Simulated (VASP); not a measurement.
A run of VASP 6.6.1:

The input INCAR:

```
SYSTEM = SrMg
ALGO     = Fast           ! electronic algorithm
EDIFF    = 1E-6           ! SCF threshold, eV
ENCUT    = 520            ! plane-wave cutoff, eV
GGA      = PS             ! functional
ISIF     = 2              ! what is computed and relaxed
ISMEAR   = 0              ! smearing method
LASPH    = .True.         ! aspherical terms in the spheres
LCHARG   = .False.        ! write CHGCAR
LREAL    = .False.        ! projectors in reciprocal space
LWAVE    = .False.        ! write WAVECAR
NBANDS   = 20             ! bands
NELM     = 100            ! most SCF steps
PREC     = Accurate       ! precision mode
SIGMA    = 0.1            ! smearing width, eV
```

KPOINTS

```
k-points
0
Gamma
  8 10 8
  0 0 0
```

File POSCAR:

```
SrMg
1.0
    5.9429091939      0.0000000000      0.0000000000
    0.0000000000      4.2660012105      0.0000000000
    0.0000000000      0.0000000000      6.3809407780
Sr Mg
2 2
Direct
    0.2500000000      0.5000000000      0.7343718108
    0.7500000000      0.5000000000      0.2656281892
    0.7500000000      0.0000000000      0.8028370718
    0.2500000000      0.0000000000      0.1971629282
```

Potentials or basis: VASP PAW PBE potentials, release 64 (Sr_sv, Mg).

The run is started by

```bash
$ cat potpaw_PBE.64/Sr_sv/POTCAR potpaw_PBE.64/Mg/POTCAR > POTCAR
$ mpirun -np 1 vasp_std > vasp.out
```

Hardware: 1 thread of AMD EPYC 9R45 96-Core Processor (Zen 5) (shared host).

Question: How long does it take, and how much memory?

Answer: It took 5.1 min on 1 thread of AMD EPYC 9R45 96-Core Processor (Zen 5), on a shared host, peak memory 0.57 GiB. Counts: scf iterations 15, k points 150.
